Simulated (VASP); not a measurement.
Consider BaS, space group Fm-3m.

```
Ba S
1.0
     0.00000    3.20972    3.20972
     3.20972    0.00000    3.20972
     3.20972    3.20972    0.00000
Ba S
1 1
Cartesian
  0.0000 0.0000 0.0000
  3.2097 3.2097 3.2097
```

Level of theory: PBE; plane waves and PAW (Ba_sv, S), in VASP 6.6.1. Run with PAW datasets (Ba_sv, S), PAW release PBE 64, 8×8×8 k-mesh, points per path segment 16, strain hydrostatic 0.5 %, ENCUT 400 eV, ISMEAR 0, SIGMA 0.02 eV. The two step lengths give masses within 3 % of each other, so the edges are near parabolic along x, y and z; other directions were not tested. Where a small direct gap sets a mass, a semilocal functional that makes the gap too small makes the mass too light; phonons, excitons and temperature are left out.

What does the calculation give for the electronic bands?

The 16 valence electrons fill 8 bands exactly, which allows a gap. The path shows an indirect gap of 2.13 eV (valence top at Γ, conduction bottom at X). The least direct gap is 2.28 eV.

Electronic bands along the path, in eV, zero at the valence-band top; v1 is the highest filled band, c1 the lowest empty one:

| point | v3 | v2 | v1 | c1 | c2 | c3 | c4 |
| --- | --- | --- | --- | --- | --- | --- | --- |
| Γ | 0.00 | 0.00 | 0.00 | 3.52 | 3.87 | 3.87 | 3.87 |
| 0.47 of the way | -1.25 | -0.16 | -0.16 | 2.90 | 4.54 | 5.21 | 5.50 |
| X | -0.54 | -0.14 | -0.14 | 2.13 | 5.90 | 5.93 | 7.41 |
| 0.47 of the way | -0.61 | -0.55 | -0.30 | 2.70 | 6.02 | 6.24 | 6.74 |
| W | -1.10 | -0.50 | -0.50 | 4.27 | 4.27 | 6.22 | 6.82 |
| 0.53 of the way | -1.02 | -0.54 | -0.53 | 3.53 | 5.27 | 6.35 | 6.96 |
| K | -0.94 | -0.60 | -0.55 | 3.29 | 5.91 | 6.51 | 6.70 |
| 0.47 of the way | -1.44 | -0.90 | -0.36 | 4.13 | 4.81 | 5.03 | 6.00 |
| Γ | 0.00 | 0.00 | 0.00 | 3.52 | 3.87 | 3.87 | 3.87 |
| 0.47 of the way | -1.04 | -0.55 | -0.55 | 4.04 | 4.63 | 4.63 | 5.14 |
| L | -1.90 | -1.06 | -1.06 | 5.49 | 5.65 | 6.25 | 6.25 |
| 0.53 of the way | -1.50 | -0.89 | -0.80 | 4.45 | 5.38 | 6.28 | 6.86 |
| U | -0.94 | -0.60 | -0.55 | 3.29 | 5.91 | 6.51 | 6.70 |
| 0.53 of the way | -1.03 | -0.54 | -0.52 | 3.60 | 5.14 | 6.32 | 6.93 |
| W | -1.10 | -0.50 | -0.50 | 4.27 | 4.27 | 6.22 | 6.82 |
| 0.47 of the way | -1.42 | -0.82 | -0.75 | 4.61 | 4.78 | 6.65 | 6.76 |
| L | -1.90 | -1.06 | -1.06 | 5.49 | 5.65 | 6.25 | 6.25 |
| 0.53 of the way | -1.50 | -0.89 | -0.80 | 4.45 | 5.38 | 6.28 | 6.86 |
| K | -0.94 | -0.60 | -0.55 | 3.29 | 5.91 | 6.51 | 6.70 |
| jump to U | -0.94 | -0.60 | -0.55 | 3.29 | 5.91 | 6.51 | 6.70 |
| 0.47 of the way | -0.55 | -0.44 | -0.31 | 2.50 | 6.26 | 6.30 | 6.74 |
| X | -0.54 | -0.14 | -0.14 | 2.13 | 5.90 | 5.93 | 7.41 |

Of the projections kept (Ba, S), the largest for each band there; the rest of the weight can lie on other orbitals:

| point | v3 | v2 | v1 | c1 | c2 | c3 | c4 |
| --- | --- | --- | --- | --- | --- | --- | --- |
| Γ | S 0.97 | S 0.97 | S 0.97 | Ba 0.50 | Ba 1.00 | Ba 1.00 | Ba 1.00 |
| X | S 0.80 | S 0.91 | S 0.91 | Ba 1.00 | Ba 1.00 | Ba 0.79 | Ba 1.00 |
| W | S 0.85 | S 0.81 | S 0.81 | Ba 0.80 | Ba 0.80 | Ba 0.87 | Ba 1.00 |
| K | S 0.83 | S 0.85 | S 0.80 | Ba 0.86 | Ba 0.77 | Ba 0.86 | Ba 1.00 |
| Γ | S 0.97 | S 0.97 | S 0.97 | Ba 0.50 | Ba 1.00 | Ba 1.00 | Ba 1.00 |
| L | S 0.80 | S 0.81 | S 0.81 | Ba 0.67 | Ba 0.76 | Ba 0.93 | Ba 0.93 |

The electronic bands as a text plot (rows in eV, shown from -1.9 to 8.1 only):

```
    7.9 |       +       +    +          +    +++     +      ++
    7.5 |       +++++++  +  +                 +  ++          ++++
    7.1 |   +  +  + +  ++              +    +  ++  ++         ++
    6.7 |          + ++ +    ++       +    + +++ ++ ++++ +++++++
    6.2 |     +   + ++++ ++   ++        ++++++  ++++  +++++++ ++
    5.8 |  + + +++++    +  +++ +     + +++    ++        +    +  +
    5.4 | +  +++    +    ++++ + +   + ++ +++++  +      ++++++
    5.0 |++++ +        +   + + +++ + ++ +  +         ++   +
    4.6 |+ + +       ++    ++ ++  +  + +    +    + +++     +
    4.2 | +++         +   +  + ++   +++      +    ++
    3.7 |++          + + +    +++++++         +  +          +
    3.3 |  +        +   +         +            ++            +
    2.9 |   ++                                                +
    2.5 |     ++   +                                           +
    2.1 |       +++                                             +
    1.7 |
    1.2 |
    0.8 |
    0.4 |
    0.0 |**********            ******                           *
   -0.4 | *      ****************   **        *******       *****
   -0.9 |  *   **   ** *********     ************   ***********
   -1.3 |   ***       *  **  **       *      **  ****       *
   -1.7 |                  **          ******        *******
         Γ       X    W  K        Γ      L     U  W     L   K|U X
```

Measured cost of this study's runs, whether or not they are used above (VASP, BaS, 2 atoms), all on 4 MPI ranks of Intel Xeon 6975P-C (Granite Rapids), shared host:

| run | level | k-mesh | cutoff | runs | wall time |
| --- | --- | --- | --- | --- | --- |
| relaxation of atoms | PBE | 8×8×8 | 400 eV | 4 | 3.4 to 5.2 s each |
| SCF and bands | PBE | 12×12×12 | 400 eV | 1 | 20 s |
| SCF and bands | PBE | 8×8×8 | 400 eV | 5 | 5 to 16 s each |
| SCF and bands | PBE, spin-orbit | 8×8×8 | 400 eV | 2 | 26 to 46 s each |
| DFPT phonons and dielectric response | PBE | 12×12×12 | 400 eV | 1 | 2.4 min |
| SCF | PBE | 4×4×4 | 400 eV | 1 | 2 s |
| SCF | PBE | 4×4×4 | 407 eV | 1 | 2 s |

[Lines on the potential files, build, host, timing and source positions are cut from VASP's logs without a mark.]

[Logs are printed without paths, hosts, clocks, repeated set-up lines and the standing remarks that a program may print on its own settings, such as how far it seeks lower states.]

[Hosts, paths, dates, database ids (printed as entryN), source tags and the programs' standing remarks are cut or masked in the printed files.]

[In band tables of VASP the shares of atoms and orbitals are scaled to a sum of 1 inside the atoms' spheres.]
